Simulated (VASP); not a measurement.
# Si (I4_1/amd) in VASP: further runs, part 2 of 2

VASP 6.6.1. The steps go on from the part before.

## (3) Single point, PBE+D4

This run uses another cell than the first one, of 14.78 Å³/atom, 1.003 times its volume.

The input, INCAR:

```
PREC = Accurate ; ENCUT = 520
EDIFF = 1E-6 ; ISMEAR = -1
SIGMA = 0.05 ; LREAL = False
LASPH = True ; NELM = 100
ALGO = Normal ; ISIF = 2
LWAVE = False ; LCHARG = False
GGA = PE ; IVDW = 13
NBANDS = 11
```

The input, KPOINTS:

```
regular mesh
0
Gamma
  11 11 11
```

The input, POSCAR:

```
Si
1.0
   -2.3961864374      2.3961864374      1.2866489660
    2.3961864374     -2.3961864374      1.2866489660
    2.3961864374      2.3961864374     -1.2866489660
Si
2
Direct
    0.5000000000      0.5000000000      0.0000000000
    0.2500000000      0.7500000000      0.5000000000
```

Potentials or basis: VASP PAW PBE potentials, release 64 (Si).

On the command line:

```console
$ cat potpaw_PBE.64/Si/POTCAR > POTCAR
$ mpirun -np 1 vasp_std > vasp.out
```

OUTCAR:

```text
PREC = Accurate
   ENCUT = 520
   EDIFF = 1E-6
   ISMEAR = -1
   LREAL = False
   LASPH = True
   NELM = 100
   ISIF = 2
   GGA = PE
   IVDW = 13

 ion  position               nearest neighbor table
   1  0.500  0.500  0.000-   2 2.48   2 2.48   2 2.48   2 2.48   2 3.08   2 3.08   2 3.08   2 3.08

   2  0.250  0.750  0.500-   1 2.48   1 2.48   1 2.48   1 2.48   1 3.08   1 3.08   1 3.08   1 3.08

  LATTYP: Found a body centered tetragonal cell.
 ALAT       =     4.7923728748
 C/A-ratio  =     0.5369569521

  Lattice vectors:

 A1 = (  -2.3961864374,   2.3961864374,   1.2866489660)
 A2 = (   2.3961864374,  -2.3961864374,   1.2866489660)
 A3 = (   2.3961864374,   2.3961864374,  -1.2866489660)

Analysis of symmetry for initial positions (statically):
=====================================================================
 Subroutine PRICEL returns:
 Original cell was already a primitive cell.

 Routine SETGRP: Setting up the symmetry group for a
 body centered tetragonal supercell.

 Subroutine GETGRP returns: Found 16 space group operations
 (whereof  8 operations were pure point group operations)
 out of a pool of 16 trial point group operations.

The static configuration has the point symmetry D_2d.
 The point group associated with its full space group is D_4h.

Analysis of symmetry for dynamics (positions and initial velocities):
=====================================================================
 Subroutine PRICEL returns:
 Original cell was already a primitive cell.

 Routine SETGRP: Setting up the symmetry group for a
 body centered tetragonal supercell.

 Subroutine GETGRP returns: Found 16 space group operations
 (whereof  8 operations were pure point group operations)
 out of a pool of 16 trial point group operations.

The dynamic configuration has the point symmetry D_2d.
 The point group associated with its full space group is D_4h.

 Subroutine INISYM returns: Found 16 space group operations
 (whereof  8 operations are pure point group operations),
 and found     1 'primitive' translations

----------------------------------------------------------------------------------------

                                     Primitive cell

  volume of cell :      29.5503

  direct lattice vectors                    reciprocal lattice vectors
    -2.396186437  2.396186437  1.286648966     0.000000000  0.208664899  0.388606382
     2.396186437 -2.396186437  1.286648966     0.208664899  0.000000000  0.388606382
     2.396186437  2.396186437 -1.286648966     0.208664899  0.208664899  0.000000000

  length of vectors
     3.624759916  3.624759916  3.624759916     0.441084981  0.441084981  0.295096730

  position of ions in fractional coordinates (direct lattice)
     0.500000000  0.500000000  0.000000000
     0.250000000  0.750000000  0.500000000

  ion indices of the primitive-cell ions
   primitive index   ion index
                 1           1
                 2           2

----------------------------------------------------------------------------------------

 KPOINTS: regular mesh

Automatic generation of k-mesh.
 Grid dimensions read from file:
 generate k-points for:   11   11   11

 Generating k-lattice:

[... 41 lines left out ...]
 -0.181818  0.181818  0.000000      4.000000
 [... further k-points ...]
   k-points           NKPTS =    126   k-points in BZ     NKDIM =    126   number of bands    NBANDS=     11
   number of dos      NEDOS =    301   number of ions     NIONS =      2
   total plane-waves  NPLWV =  21952
   dimension x,y,z NGX =    28 NGY =   28 NGZ =   28
   dimension x,y,z NGXF=    56 NGYF=   56 NGZF=   56
   ions per type =               2
   NGX,Y,Z   is equivalent  to a cutoff of  12.84, 12.84, 12.84 a.u.
   NGXF,Y,Z  is equivalent  to a cutoff of  25.68, 25.68, 25.68 a.u.
 SYSTEM =  unknown system
   PREC   = accura    normal or accurate (medium, high low for compatibility)
   ISTART =      0    job   : 0-new  1-cont  2-samecut
   ICHARG =      2    charge: 1-file 2-atom 10-const
   ISPIN  =      1    spin polarized calculation?
   LNONCOLLINEAR =      F non collinear calculations
   LSORBIT =      F    spin-orbit coupling
   LASPH  =      T    aspherical Exc in radial PAW
   ENCUT  =  520.0 eV  38.22 Ry    6.18 a.u.   6.74  6.74  6.74*2*pi/ulx,y,z
   NELM   =    100;   NELMIN=  2; NELMDL= -5     # of ELM steps
   EDIFF  = 0.1E-05   stopping-criterion for ELM
   LREAL  =      F    real-space projection
   EDIFFG = 0.1E-04   stopping-criterion for IOM
   NSW    =      0    number of steps for IOM
   IBRION =     -1    ionic relax: 0-MD 1-quasi-New 2-CG
   NFREE  =      0    steps in history (QN), initial steepest desc. (CG)
   ISIF   =      2    stress and relaxation
   ISYM   =      2    0-nonsym 1-usesym 2-fastsym
   POTIM  = 0.5000    time-step for ionic-motion
   TEBEG  =    0.0;   TEEND  =   0.0 temperature during run
   PSTRESS=    0.0 pullay stress
   NELECT =       8.0000    total number of electrons
   NUPDOWN=      -1.0000    fix difference up-down
   EMIN   =  10.00;   EMAX   =-10.00  energy-range for DOS
   EFERMI =   0.00;   METHOD = LEGACY
   ISMEAR =    -1;   SIGMA  =   0.05  broadening in eV -4-tet -1-fermi 0-gaus
   EFERMI_NEDOS =   21; number of points for ismear=-14 and -15
   IALGO  =     38    algorithm
   IMIX   =      4    mixing-type and parameters
     AMIX     =   0.40;   BMIX     =  1.00
     AMIX_MAG =   1.60;   BMIX_MAG =  1.00
  volume/ion in A,a.u.               =      14.78        99.71
  Fermi-wavevector in a.u.,A,eV,Ry     =   1.059053  2.001320 15.260205  1.121593
  Thomas-Fermi vector in A             =   2.194385
   LORBIT       =      0    0 simple, 1 ext, 2 COOP (PROOUT), +10 PAW based schemes
   GGA     = PE    functional components
   LHFCALC =     F    Hartree Fock is set to
   AEXX    =    0.0000 exact exchange contribution
   IVDW    =    13    specifies the selected vdW correction
   LEPSILON=     F    determine dielectric tensor
   LRPA    =     F    only Hartree local field effects (RPA)
 non-spin polarized calculation
  energy-cutoff  :      520.00
  volume of cell :       29.55
 maximum number of plane-waves:       808
   NGX = 13   NGY = 13   NGZ = 13

 number of electron       7.9999999 magnetization

 Free energy of the ion-electron system (eV)
  ---------------------------------------------------
  ext. energy  EPLUGINS =         0.00000000
  ---------------------------------------------------
  free energy    TOTEN  =       -10.24994287 eV

  energy without entropy =      -10.24370813  energy(sigma->0) =      -10.24682550

 E-fermi :   9.5616     XC(G=0): -11.0318

 val. band max:        9.5230960701   @ k =   0.2727   0.0000  -0.0000
 cond. band min:       9.5679962312   @ k =   0.4545   0.3636  -0.0000
 fundamental gap:      0.0449001611
 Fermi energy:         9.5615560652

 k-point     1 :       0.0000    0.0000    0.0000
  band No.  band energies     occupation
      1      -4.4680      2.00000
      2       6.8360      2.00000
      3       6.8360      2.00000
      4       7.2045      2.00000
      5      10.9085      0.00000
      6      17.2853      0.00000
      7      18.4416      0.00000
      8      18.4416      0.00000
      9      19.6694      0.00000
     10      19.7328      0.00000
     11      20.6635      0.00000
[... 309 lines left out ...]
 k-point    24 :      -0.1818    0.1818    0.0000
  band No.  band energies     occupation
      1      -4.0550      2.00000
      2       3.6107      2.00000
      3       7.2130      2.00000
      4       9.0386      1.99994
      5      13.3512      0.00000
      6      14.3318      0.00000
      7      16.2940      0.00000
      8      19.3373      0.00000
      9      19.6676      0.00000
     10      20.2045      0.00000
     11      21.9868      0.00000

 [... further k-points ...]

------------------------ aborting loop because EDIFF is reached ----------------------------------------

  DFT-D4 for vdW energy calculation

  Edisp (eV):   -0.87145

  FORCE on cell =-STRESS in cart. coord.  units (eV):
  Direction    XX          YY          ZZ          XY          YZ          ZX
  --------------------------------------------------------------------------------------
  -------------------------------------------------------------------------------------
  Total      -0.01342    -0.01342    -0.01330     0.00000     0.00000     0.00000
  in kB      -0.72735    -0.72735    -0.72115     0.00000     0.00000     0.00000
  external pressure =       -0.73 kB  Pullay stress =        0.00 kB

 VOLUME and BASIS-vectors are now :
 -----------------------------------------------------------------------------
  energy-cutoff  :      520.00
  volume of cell :       29.55
      direct lattice vectors                 reciprocal lattice vectors
    -2.396186437  2.396186437  1.286648966     0.000000000  0.208664899  0.388606382
     2.396186437 -2.396186437  1.286648966     0.208664899  0.000000000  0.388606382
     2.396186437  2.396186437 -1.286648966     0.208664899  0.208664899  0.000000000

 POSITION                                       TOTAL-FORCE (eV/Angst)
 -----------------------------------------------------------------------------------
      0.00000      0.00000      1.28665         0.000000      0.000000     -0.000000
      2.39619      0.00000      0.64332        -0.000000     -0.000000      0.000000
 -----------------------------------------------------------------------------------
    total drift:                                0.000000      0.000000      0.000000

  FREE ENERGIE OF THE ION-ELECTRON SYSTEM (eV)
  ---------------------------------------------------
  free  energy   TOTEN  =       -11.1213971004 eV

  energy  without entropy=      -11.1151623602  energy(sigma->0) =      -11.11827973
```

stdout:

```text
POSCAR found type information on POSCAR Si
 POSCAR found :  1 types and       2 ions
 scaLAPACK will be used
 LDA part: xc-table for (Slater+PW92), standard interpolation
 POSCAR, INCAR and KPOINTS ok, starting setup
 FFT: planning ... GRIDC
 FFT: planning ... GRID_SOFT
 FFT: planning ... GRID
 WAVECAR not read
 entering main loop
```

Run time: 46 s. Hardware: 1 thread of Intel Xeon Platinum 8375C at 2.90GHz (Ice Lake), shared host; peak memory 0.17 GiB.

What came out:

| Quantity | Value |
| --- | --- |
| Free energy | -11.1214 eV |
| Pressure | -0.1 GPa |
| Band gap on the k mesh | zero (band 4 reaches 11.58 eV, above the bottom of band 5 at 5.86 eV) |
| Dispersion energy per atom | -0.436 eV |

Levels at points of the mesh, in eV from the Fermi level:
```csv
k point,band 1,band 2,band 3,band 4,band 5,band 6,band 7,band 8
"(0.00, 0.00, 0.00)",-14.03,-2.73,-2.73,-2.36,1.35,7.72,8.88,8.88
```

Caveat: pairwise dispersion overbinds metals, which lowers pressure and volume.

## (4) Single point, PBEsol

This run uses another cell than the first one, of 14.99 Å³/atom, 1.017 times its volume.

The input, INCAR:

```
PREC = Accurate
ENCUT = 520
EDIFF = 1E-7
ISMEAR = -1
SIGMA = 0.05
LREAL = F
LASPH = T
NELM = 80
ALGO = Normal
ISIF = 2
LWAVE = F
LCHARG = T
GGA = PS
LELF = T
LVHAR = T
NBANDS = 11
```

The input, KPOINTS:

```
Automatic mesh
0
Gamma
  11 11 11
```

The input, POSCAR:

```
Si
1.0
   -2.4076829618      2.4076829618      1.2930728717
    2.4076829618     -2.4076829618      1.2930728717
    2.4076829618      2.4076829618     -1.2930728717
Si
2
Direct
    0.5000000000      0.5000000000      0.0000000000
    0.2500000000      0.7500000000      0.5000000000
```

Potentials or basis: VASP PAW PBE potentials, release 64 (Si).

On the command line:

```console
$ cat potpaw_PBE.64/Si/POTCAR > POTCAR
$ mpirun -np 1 vasp_std > vasp.out
```

OUTCAR:

```text
PREC = Accurate
   ENCUT = 520
   EDIFF = 1E-7
   ISMEAR = -1
   LREAL = F
   LASPH = T
   NELM = 80
   ISIF = 2
   GGA = PS

 ion  position               nearest neighbor table
   1  0.500  0.500  0.000-   2 2.49   2 2.49   2 2.49   2 2.49   2 3.09   2 3.09   2 3.09   2 3.09

   2  0.250  0.750  0.500-   1 2.49   1 2.49   1 2.49   1 2.49   1 3.09   1 3.09   1 3.09   1 3.09

  LATTYP: Found a body centered tetragonal cell.
 ALAT       =     4.8153659236
 C/A-ratio  =     0.5370611049

  Lattice vectors:

[... 515 lines left out ...]
      6      14.0740      0.00000
      7      15.9747      0.00000
      8      18.9425      0.00000
      9      19.2658      0.00000
     10      19.8953      0.00000
     11      21.6264      0.00000

 [... further k-points ...]
[... 5 lines left out ...]
  --------------------------------------------------------------------------------------
  -------------------------------------------------------------------------------------
  Total        0.0269433      0.0269433      0.0213139      0.0000000      0.0000000      0.0000000
  in kB        1.4397233      1.4397233      1.1389174      0.0000000      0.0000000      0.0000000
  external PRESSURE =       1.3394547 kB  Pullay stress =       0.0000000 kB

 VOLUME and BASIS-vectors are now :
 -----------------------------------------------------------------------------
  energy-cutoff  :      520.00
  volume of cell :       29.98
      direct lattice vectors                 reciprocal lattice vectors
    -2.407682962  2.407682962  1.293072872     0.000000000  0.207668538  0.386675810
     2.407682962 -2.407682962  1.293072872     0.207668538  0.000000000  0.386675810
     2.407682962  2.407682962 -1.293072872     0.207668538  0.207668538  0.000000000

 POSITION                                       TOTAL-FORCE (eV/Angst)
 -----------------------------------------------------------------------------------
      0.00000      0.00000      1.29307        -0.000000      0.000000      0.000000
      2.40768      0.00000      0.64654         0.000000     -0.000000     -0.000000
 -----------------------------------------------------------------------------------
    total drift:                                0.000000      0.000000      0.000000

  FREE ENERGIE OF THE ION-ELECTRON SYSTEM (eV)
  ---------------------------------------------------
  free  energy   TOTEN  =       -11.1200500651 eV

  energy  without entropy=      -11.1135693838  energy(sigma->0) =      -11.11680972
```

stdout:

```text
POSCAR found type information on POSCAR Si
 POSCAR found :  1 types and       2 ions
 scaLAPACK will be used
 -----------------------------------------------------------------------------
|                                                                             |
|                                                                             |
|     You enforced a specific xc type in the INCAR file but a different       |
|     I HOPE YOU KNOW WHAT YOU ARE DOING!                                     |
|                                                                             |
 -----------------------------------------------------------------------------

 LDA part: xc-table for (Slater+PW92), standard interpolation
 POSCAR, INCAR and KPOINTS ok, starting setup
 FFT: planning ... GRIDC
 FFT: planning ... GRID_SOFT
 FFT: planning ... GRID
 WAVECAR not read
 entering main loop
```

Run time: 46 s. Hardware: 1 thread of Intel Xeon Platinum 8375C at 2.90GHz (Ice Lake), shared host; peak memory 0.16 GiB.

Results:

| Property | Result |
| --- | --- |
| Free energy | -11.1201 eV |
| Pressure | 0.1 GPa |
| Band gap on the k mesh | zero (band 4 reaches 11.33 eV, above the bottom of band 5 at 5.66 eV) |

Caveat: the PAW data sets were made with another functional, which shifts forces and pressure a little.

## (5) Summary

```csv
level,cell,gap on the mesh (eV),pressure (GPa)
PBE+D3(BJ),"a = 3.622 Å, angles 97.2, 97.2, 138.4°, 2 atoms",none,-0.1
PBE+D4,"a = 3.625 Å, angles 97.2, 97.2, 138.4°, 2 atoms",none,-0.1
PBEsol,"a = 3.642 Å, angles 97.2, 97.2, 138.4°, 2 atoms",none,0.1
```

Alike in all rows: task single point; potentials or basis VASP PAW PBE potentials, release 64 (Si); no spin polarisation; k mesh 11 × 11 × 11; cutoff (eV) 520; smearing fermi-dirac 0.05 eV.

Caveats: pairwise dispersion overbinds metals, which lowers pressure and volume (some runs); the PAW data sets were made with another functional, which shifts forces and pressure a little (some runs).

Total energies depend on the potentials used, so only differences within one code and one set of settings carry meaning.
